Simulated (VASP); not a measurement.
# Re2C (P6_3/mmc) in VASP: notebook

Runs on Re2C. Level: PBEsol+D3(BJ). Tasks: single point, relaxation of cell and atoms.

Everything below comes from runs of VASP 6.6.1. Logs are shortened: lines on timing, memory, paths and dates and some standing lists are left out, and cuts for length are marked.

## Step 1: The cell of the first run

Symmetry: P6_3/mmc, No. 194, hexagonal system. The conventional cell has a = 2.585 Å, b = 2.585 Å, c = 9.138 Å, α = 90.00°, β = 90.00°, γ = 120.00°. Within 2.7 Å of Re (site symmetry 3m) lie 3 C at 1.98 Å and 10 Re at 2.47 to 2.60 Å. C (site symmetry -6m2) has 6 Re at 1.98 Å and 6 C at 2.58 Å within 2.6 Å.

## Step 2: Single point, PBEsol+D3(BJ)

Contents of INCAR:

```
  ALGO = Normal
  EDIFF = 1E-6
  ENCUT = 520
  GGA = PS
  ISIF = 2
  ISMEAR = 0
  IVDW = 12
  LASPH = True
  LCHARG = False
  LREAL = False
  LWAVE = False
  NBANDS = 27
  NELM = 100
  PREC = Accurate
  SIGMA = 0.1
```

Contents of KPOINTS:

```
k-points
0
Gamma
  15 15 4
```

Contents of POSCAR:

```
Re2C
1.0
    2.5845606844      0.0000000000      0.0000000000
   -1.2922803422      2.2382952103      0.0000000000
    0.0000000000      0.0000000000      9.1377176840
Re C
4 2
Direct
    0.3333333333      0.6666666667      0.6074930512
    0.6666666667      0.3333333333      0.1074930512
    0.6666666667      0.3333333333      0.3925069488
    0.3333333333      0.6666666667      0.8925069488
    0.3333333333      0.6666666667      0.2500000000
    0.6666666667      0.3333333333      0.7500000000
```

Potentials or basis: VASP PAW PBE potentials, release 64 (Re, C).

On the command line:

```console
$ cat potpaw_PBE.64/Re/POTCAR potpaw_PBE.64/C/POTCAR > POTCAR
$ mpirun -np 1 vasp_std > vasp.out
```

OUTCAR:

```text
EDIFF = 1E-6
   ENCUT = 520
   GGA = PS
   ISIF = 2
   ISMEAR = 0
   IVDW = 12
   LASPH = True
   LREAL = False
   NELM = 100
   PREC = Accurate
 IVDW          = 12

 ion  position               nearest neighbor table
   1  0.333  0.667  0.607-   6 1.98   6 1.98   6 1.98   3 2.47   3 2.47   3 2.47   4 2.60
   2  0.667  0.333  0.107-   5 1.98   5 1.98   5 1.98   4 2.47   4 2.47   4 2.47   3 2.60
   3  0.667  0.333  0.393-   5 1.98   5 1.98   5 1.98   1 2.47   1 2.47   1 2.47   2 2.60
   4  0.333  0.667  0.893-   6 1.98   6 1.98   6 1.98   2 2.47   2 2.47   2 2.47   1 2.60
   5  0.333  0.667  0.250-   2 1.98   3 1.98   2 1.98   3 1.98   2 1.98   3 1.98
   6  0.667  0.333  0.750-   1 1.98   4 1.98   1 1.98   4 1.98   1 1.98   4 1.98

  LATTYP: Found a hexagonal cell.
 ALAT       =     2.5845606844
 C/A-ratio  =     3.5355013094

  Lattice vectors:

 A1 = (   2.5845606844,   0.0000000000,   0.0000000000)
 A2 = (  -1.2922803422,   2.2382952103,   0.0000000000)
 A3 = (   0.0000000000,   0.0000000000,   9.1377176840)

Analysis of symmetry for initial positions (statically):
=====================================================================
 Subroutine PRICEL returns:
 Original cell was already a primitive cell.

 Routine SETGRP: Setting up the symmetry group for a
 hexagonal supercell.

 Subroutine GETGRP returns: Found 24 space group operations
 (whereof 12 operations were pure point group operations)
 out of a pool of 24 trial point group operations.

The static configuration has the point symmetry D_3d.
 The point group associated with its full space group is D_6h.

Analysis of symmetry for dynamics (positions and initial velocities):
=====================================================================
 Subroutine PRICEL returns:
 Original cell was already a primitive cell.

 Routine SETGRP: Setting up the symmetry group for a
 hexagonal supercell.

 Subroutine GETGRP returns: Found 24 space group operations
 (whereof 12 operations were pure point group operations)
 out of a pool of 24 trial point group operations.

The dynamic configuration has the point symmetry D_3d.
 The point group associated with its full space group is D_6h.

 Subroutine INISYM returns: Found 24 space group operations
 (whereof 12 operations are pure point group operations),
 and found     1 'primitive' translations

----------------------------------------------------------------------------------------

                                     Primitive cell

[... 102 lines left out ...]
   IBRION =     -1    ionic relax: 0-MD 1-quasi-New 2-CG
   NFREE  =      0    steps in history (QN), initial steepest desc. (CG)
   ISIF   =      2    stress and relaxation
   ISYM   =      2    0-nonsym 1-usesym 2-fastsym
   POTIM  = 0.5000    time-step for ionic-motion
   TEBEG  =    0.0;   TEEND  =   0.0 temperature during run
   PSTRESS=    0.0 pullay stress
   NELECT =      36.0000    total number of electrons
   NUPDOWN=      -1.0000    fix difference up-down
   EMIN   =  10.00;   EMAX   =-10.00  energy-range for DOS
   EFERMI =   0.00;   METHOD = LEGACY
   ISMEAR =     0;   SIGMA  =   0.10  broadening in eV -4-tet -1-fermi 0-gaus
   EFERMI_NEDOS =   21; number of points for ismear=-14 and -15
   IALGO  =     38    algorithm
   IMIX   =      4    mixing-type and parameters
     AMIX     =   0.40;   BMIX     =  1.00
     AMIX_MAG =   1.60;   BMIX_MAG =  1.00
  volume/ion in A,a.u.               =       8.81        59.45
  Fermi-wavevector in a.u.,A,eV,Ry     =   1.440329  2.721827 28.225936  2.074548
  Thomas-Fermi vector in A             =   2.559085
   LORBIT       =      0    0 simple, 1 ext, 2 COOP (PROOUT), +10 PAW based schemes
   GGA     = PS    functional components
   LHFCALC =     F    Hartree Fock is set to
   AEXX    =    0.0000 exact exchange contribution
   IVDW    =    12    specifies the selected vdW correction
   LEPSILON=     F    determine dielectric tensor
   LRPA    =     F    only Hartree local field effects (RPA)
 non-spin polarized calculation
 Gauss-broadening in eV      SIGMA  =   0.10
  energy-cutoff  :      520.00
  volume of cell :       52.86
 maximum number of plane-waves:      1442
 NGX is ok and might be reduce to    20
   NGX =  9   NGY =  9   NGZ = 33

 number of electron      35.9999999 magnetization

 Free energy of the ion-electron system (eV)
  ---------------------------------------------------
  ext. energy  EPLUGINS =         0.00000000
  ---------------------------------------------------
  free energy    TOTEN  =       -65.38094929 eV

  energy without entropy =      -65.37614372  energy(sigma->0) =      -65.37854650

 E-fermi :  12.6295     XC(G=0): -15.3688

 val. band max:       12.6268831432   @ k =   0.4667   0.0000   0.0000
 cond. band min:      12.6468325768   @ k =   0.2000   0.0667   0.5000
 fundamental gap:      0.0199494336
 Fermi energy:        12.6295158795

 k-point     1 :       0.0000    0.0000    0.0000
  band No.  band energies     occupation
      1      -4.2409      2.00000
      2      -3.0917      2.00000
      3       0.9094      2.00000
      4       1.9488      2.00000
      5       4.1959      2.00000
      6       5.9587      2.00000
[... 709 lines left out ...]
     26      19.4586      0.00000
     27      20.6910      0.00000

 [... further k-points ...]

------------------------ aborting loop because EDIFF is reached ----------------------------------------

 Edisp (eV)   -3.97965

 E8    (eV) :    -2.7821

  FORCE on cell =-STRESS in cart. coord.  units (eV):
  Direction    XX          YY          ZZ          XY          YZ          ZX
  --------------------------------------------------------------------------------------
  -------------------------------------------------------------------------------------
  Total      63.08332    63.08332    63.71154     0.00000     0.00000     0.00000
  in kB    1911.97979  1911.97979  1931.02046     0.00000     0.00000     0.00000
  external pressure =     1918.33 kB  Pullay stress =        0.00 kB

 VOLUME and BASIS-vectors are now :
 -----------------------------------------------------------------------------
  energy-cutoff  :      520.00
  volume of cell :       52.86
      direct lattice vectors                 reciprocal lattice vectors
     2.584560684  0.000000000  0.000000000     0.386912950  0.223384296  0.000000000
    -1.292280342  2.238295210  0.000000000     0.000000000  0.446768592  0.000000000
     0.000000000  0.000000000  9.137717684     0.000000000  0.000000000  0.109436517

 POSITION                                       TOTAL-FORCE (eV/Angst)
 -----------------------------------------------------------------------------------
     -0.00000      1.49220      5.55110        -0.000000     -0.000000     -0.486401
      1.29228      0.74610      0.98224         0.000000     -0.000000     -0.486401
      1.29228      0.74610      3.58662         0.000000     -0.000000      0.486401
     -0.00000      1.49220      8.15548        -0.000000     -0.000000      0.486401
     -0.00000      1.49220      2.28443        -0.000000      0.000000      0.000000
      1.29228      0.74610      6.85329         0.000000     -0.000000      0.000000
 -----------------------------------------------------------------------------------
    total drift:                               -0.000000      0.000000     -0.000000

  FREE ENERGIE OF THE ION-ELECTRON SYSTEM (eV)
  ---------------------------------------------------
  free  energy   TOTEN  =       -69.3605957690 eV

  energy  without entropy=      -69.3557901949  energy(sigma->0) =      -69.35819298
```

OSZICAR:

```text
N       E                     dE             d eps       ncg     rms          rms(c)
DAV:   1     0.277462939947E+03    0.27746E+03   -0.16673E+04  8203   0.179E+03
DAV:   2    -0.302045270515E+02   -0.30767E+03   -0.27788E+03  8401   0.712E+02
DAV:   3    -0.691613725596E+02   -0.38957E+02   -0.35366E+02  8383   0.395E+02
DAV:   4    -0.720126055555E+02   -0.28512E+01   -0.26975E+01  7665   0.924E+01
DAV:   5    -0.722118226229E+02   -0.19922E+00   -0.19672E+00  7495   0.164E+01    0.134E+02
DAV:   6    -0.663165011160E+02    0.58953E+01   -0.16951E+01  8699   0.614E+01    0.606E+01
DAV:   7    -0.655091790544E+02    0.80732E+00   -0.57056E+00  6906   0.221E+01    0.205E+01
DAV:   8    -0.654041022945E+02    0.10508E+00   -0.36006E-01  7542   0.108E+01    0.872E-01
DAV:   9    -0.653824074346E+02    0.21695E-01   -0.12301E-01  7486   0.376E+00    0.101E+00
DAV:  10    -0.653811452793E+02    0.12622E-02   -0.11865E-02  7865   0.206E+00    0.439E-01
DAV:  11    -0.653810829206E+02    0.62359E-04   -0.78194E-04  7644   0.383E-01    0.118E-01
DAV:  12    -0.653809742423E+02    0.10868E-03   -0.11402E-03  8625   0.480E-01    0.807E-02
DAV:  13    -0.653809524865E+02    0.21756E-04   -0.67868E-05  8257   0.130E-01    0.528E-02
DAV:  14    -0.653809496166E+02    0.28699E-05   -0.32014E-05  7137   0.619E-02    0.624E-03
DAV:  15    -0.653809492911E+02    0.32552E-06   -0.11432E-06  3481   0.308E-02
   1 F= -.69360596E+02 E0= -.69358193E+02  d E =-.480557E-02
```

Run time: 93 s. Hardware: 1 thread of Intel Xeon 6975P-C (Granite Rapids), shared host; peak memory 0.25 GiB.

What came out:

```
Free energy                : -69.3606 eV
Pressure                   : 191.8 GPa
Largest force              : 0.486 eV/Å
Band gap on the k mesh     : zero (bands 18 and 19 overlap by 4.85 eV)
Dispersion energy per atom : -0.663 eV
```

Forces in eV/Å, atoms in the order of the input:
```
Re   0.000  0.000 -0.486
Re   0.000  0.000 -0.486
Re   0.000  0.000  0.486
Re   0.000  0.000  0.486
C    0.000  0.000  0.000
C    0.000  0.000  0.000
```

Stress tensor (GPa, compression positive):
```
191.20   0.00   0.00
  0.00 191.20   0.00
  0.00   0.00 193.10
```

Levels at points of the mesh, in eV from the Fermi level:
```
           k point  band 16  band 17  band 18  band 19  band 20  band 21
(0.00, 0.00, 0.00)    -2.66    -2.66    -2.09    -0.21     0.63     0.63
(0.00, 0.00, 0.50)    -2.73    -1.47    -1.47    -1.47    -1.47     0.63
```

Caveat: the cell stands under pressure; the PAW data sets were made with another functional, which shifts forces and pressure a little; spin-orbit coupling is left out, which moves the levels of the heavy elements.

## Step 3: Relaxation of cell and atoms, PBEsol+D3(BJ), target pressure 180 GPa, at which the enthalpy is minimised

Contents of INCAR:

```
SYSTEM = Re2C
PREC = Accurate ; ENCUT = 600
EDIFF = 1E-6 ; ISMEAR = 0
SIGMA = 0.1 ; LREAL = .False.
LASPH = .True. ; NELM = 100
ALGO = Normal ; ISIF = 3
LWAVE = .False. ; LCHARG = .False.
GGA = PS ; IVDW = 12
IBRION = 2 ; NSW = 100
EDIFFG = -0.002 ; PSTRESS = 1800.0
```

Contents of KPOINTS:

```
regular mesh
0
Gamma
  15 15 4
  0 0 0
```

Contents of POSCAR:

```
Re2C
1.0
    2.5831462171      0.0000000000      0.0000000000
   -1.2915731086      2.2370702458      0.0000000000
    0.0000000000      0.0000000000      9.1439116799
Re C
4 2
Direct
    0.3333333333      0.6666666667      0.6073245466
    0.6666666667      0.3333333333      0.1073245466
    0.6666666667      0.3333333333      0.3926754534
    0.3333333333      0.6666666667      0.8926754534
    0.3333333333      0.6666666667      0.2500000000
    0.6666666667      0.3333333333      0.7500000000
```

Potentials or basis: VASP PAW PBE potentials, release 64 (Re, C).

On the command line:

```console
$ cat potpaw_PBE.64/Re/POTCAR potpaw_PBE.64/C/POTCAR > POTCAR
$ mpirun -np 1 vasp_std > vasp.out
```

Run time: 7.6 min. Hardware: 1 thread of Intel Xeon 6975P-C (Granite Rapids), shared host; peak memory 0.27 GiB.

Results (log left out):

```yaml
Free_energy: -69.9707 eV
Relaxed_volume: 8.90 Å³/atom
Relaxed_cell: a = 2.592 Å, b = 2.592 Å, c = 9.173 Å, α = 90.00°, β = 90.00°, γ = 120.00°
Space_group_after_relaxing_to_0.1_Å: P6_3/mmc (No. 194)
Energy_change_on_relaxing_the_run_minimises_the_enthalpy: -105.3 meV/atom
Ionic_steps: 14
Pressure_after_relaxing: 180.0 GPa
Band_gap_on_the_k_mesh: zero (bands 18 and 19 overlap by 4.80 eV)
Dispersion_energy_per_atom: -0.657 eV
```

Step by step:
| step | energy change (eV) | largest force (eV/Å) | pressure (GPa) | volume (Å³) |
| --- | --- | --- | --- | --- |
| 1 | 0.0000 | 0.2998 | 192.16 | 52.84 |
| 2 | -4.5666 | 1.4188 | 94.72 | 58.12 |
| 3 | -0.6656 | 0.0181 | 179.34 | 53.41 |
| 4 | -0.6347 | 0.0294 | 179.92 | 53.39 |
| 5 | -0.6224 | 0.0332 | 180.12 | 53.37 |
| 6 | -0.6087 | 0.1072 | 180.46 | 53.36 |
| 7 | -0.6187 | 0.0051 | 180.25 | 53.37 |
| 8 | -0.7004 | 0.0113 | 178.71 | 53.44 |
| 9 | -0.6312 | 0.0072 | 179.99 | 53.38 |
| 10 | -0.6315 | 0.0075 | 179.98 | 53.38 |
| 11 | -0.6316 | 0.0213 | 180.02 | 53.38 |
| 12 | -0.6315 | 0.0026 | 180.00 | 53.38 |
| 13 | -0.6315 | 0.0092 | 180.00 | 53.38 |
| 14 | -0.6315 | 0.0019 | 180.00 | 53.38 |

Final structure:
```
Re C
1.0
     2.59230    0.00000    0.00000
    -1.29615    2.24500    0.00000
     0.00000    0.00000    9.17275
Re C
4 2
Direct
  0.33333 0.66667 0.60709
  0.66667 0.33333 0.10709
  0.66667 0.33333 0.39291
  0.33333 0.66667 0.89291
  0.33333 0.66667 0.25000
  0.66667 0.33333 0.75000
```

Levels at points of the mesh, in eV from the Fermi level:
| k point | band 14 | band 15 | band 16 | band 17 | band 18 | band 19 | band 20 | band 21 | band 22 |
| --- | --- | --- | --- | --- | --- | --- | --- | --- | --- |
| (0.00, 0.00, 0.00) | -2.70 | -2.70 | -2.62 | -2.62 | -2.05 | -0.28 | 0.67 | 0.67 | 0.89 |
| (0.00, 0.00, 0.50) | -3.01 | -2.68 | -2.68 | -1.43 | -1.43 | -1.43 | -1.43 | 0.57 | 0.57 |

Caveat: the cell is relaxed towards a set pressure, so the run minimises the enthalpy, not the energy; the PAW data sets were made with another functional, which shifts forces and pressure a little; spin-orbit coupling is left out, which moves the levels of the heavy elements.

## Step 4: Single point, PBEsol+D3(BJ)

Contents of INCAR:

```
SYSTEM = Re2C
PREC     = Accurate       ! precision mode
ENCUT    = 520            ! plane-wave cutoff, eV
EDIFF    = 1E-6           ! SCF threshold, eV
ISMEAR   = 0              ! smearing method
SIGMA    = 0.1            ! smearing width, eV
LREAL    = .FALSE.        ! projectors in reciprocal space
LASPH    = .TRUE.         ! aspherical terms in the spheres
NELM     = 100            ! most SCF steps
ALGO     = Normal         ! electronic algorithm
ISIF     = 2              ! what is computed and relaxed
LWAVE    = .FALSE.        ! write WAVECAR
LCHARG   = .TRUE.         ! write CHGCAR
GGA      = PS             ! functional
IVDW     = 12             ! dispersion correction
LELF     = .TRUE.         ! ELF
LVHAR    = .TRUE.       
NBANDS   = 27             ! bands
```

Contents of KPOINTS:

```
regular mesh
0
G
  9 9 2
  0 0 0
```

POSCAR is that of step 3.

On the command line:

```console
$ cat potpaw_PBE.64/Re/POTCAR potpaw_PBE.64/C/POTCAR > POTCAR
$ mpirun -np 1 vasp_std > vasp.out
```

Run time: 40 s. Hardware: 1 thread of Intel Xeon 6975P-C (Granite Rapids), shared host; peak memory 0.19 GiB.

It converged, with:

- Free energy: -69.3837 eV
- Pressure: 191.7 GPa
- Largest force: 0.465 eV/Å
- Band gap on the k mesh: zero (bands 18 and 19 overlap by 4.45 eV)
- Dispersion energy per atom: -0.664 eV

Forces on the atoms (eV/Å):
```
Re   0.000  0.000 -0.465
Re   0.000  0.000 -0.465
Re   0.000  0.000  0.465
Re   0.000  0.000  0.465
C    0.000  0.000  0.000
C    0.000  0.000  0.000
```

Stress tensor (GPa, compression positive):
```
190.94   0.00   0.00
  0.00 190.94   0.00
  0.00   0.00 193.22
```

Levels at points of the mesh, in eV from the Fermi level:
| k point | band 16 | band 17 | band 18 | band 19 | band 20 | band 21 |
| --- | --- | --- | --- | --- | --- | --- |
| (0.00, 0.00, 0.00) | -2.47 | -2.47 | -1.90 | -0.08 | 0.83 | 0.83 |
| (0.00, 0.00, 0.50) | -2.54 | -1.28 | -1.28 | -1.28 | -1.28 | 0.76 |

Caveat: the cell stands under pressure; the PAW data sets were made with another functional, which shifts forces and pressure a little; spin-orbit coupling is left out, which moves the levels of the heavy elements.

## Step 5: The runs side by side

```csv
task,cell,k mesh,cutoff (eV),gap on the mesh (eV),pressure (GPa),largest force (eV/Å)
single point,"a = 2.585, b = 2.585, c = 9.138 Å, angles 90.0, 90.0, 120.0°, 6 atoms, atomic positions A",15 × 15 × 4,520,none,191.8,0.49
relaxation of cell and atoms,"relaxed to 180 GPa from a = 2.583, b = 2.583, c = 9.144 Å, angles 90.0, 90.0, 120.0°, 6 atoms, atomic positions B",15 × 15 × 4,600,none,180.0,-
single point,"a = 2.583, b = 2.583, c = 9.144 Å, angles 90.0, 90.0, 120.0°, 6 atoms, atomic positions B",9 × 9 × 2,520,none,191.7,0.47
```

Alike in all rows: level PBEsol+D3(BJ); potentials or basis VASP PAW PBE potentials, release 64 (Re, C); no spin polarisation; smearing gaussian 0.1 eV.

Caveats: the PAW data sets were made with another functional, which shifts forces and pressure a little; spin-orbit coupling is left out, which moves the levels of the heavy elements; the cell stands under pressure (at least some runs); the cell is relaxed towards a set pressure, so the run minimises the enthalpy, not the energy (at least some runs).

Total energies depend on the potentials used, so only differences within one code and one set of settings carry meaning.

The gap in the log of VASP goes by the Fermi energy; the results here count the filled bands.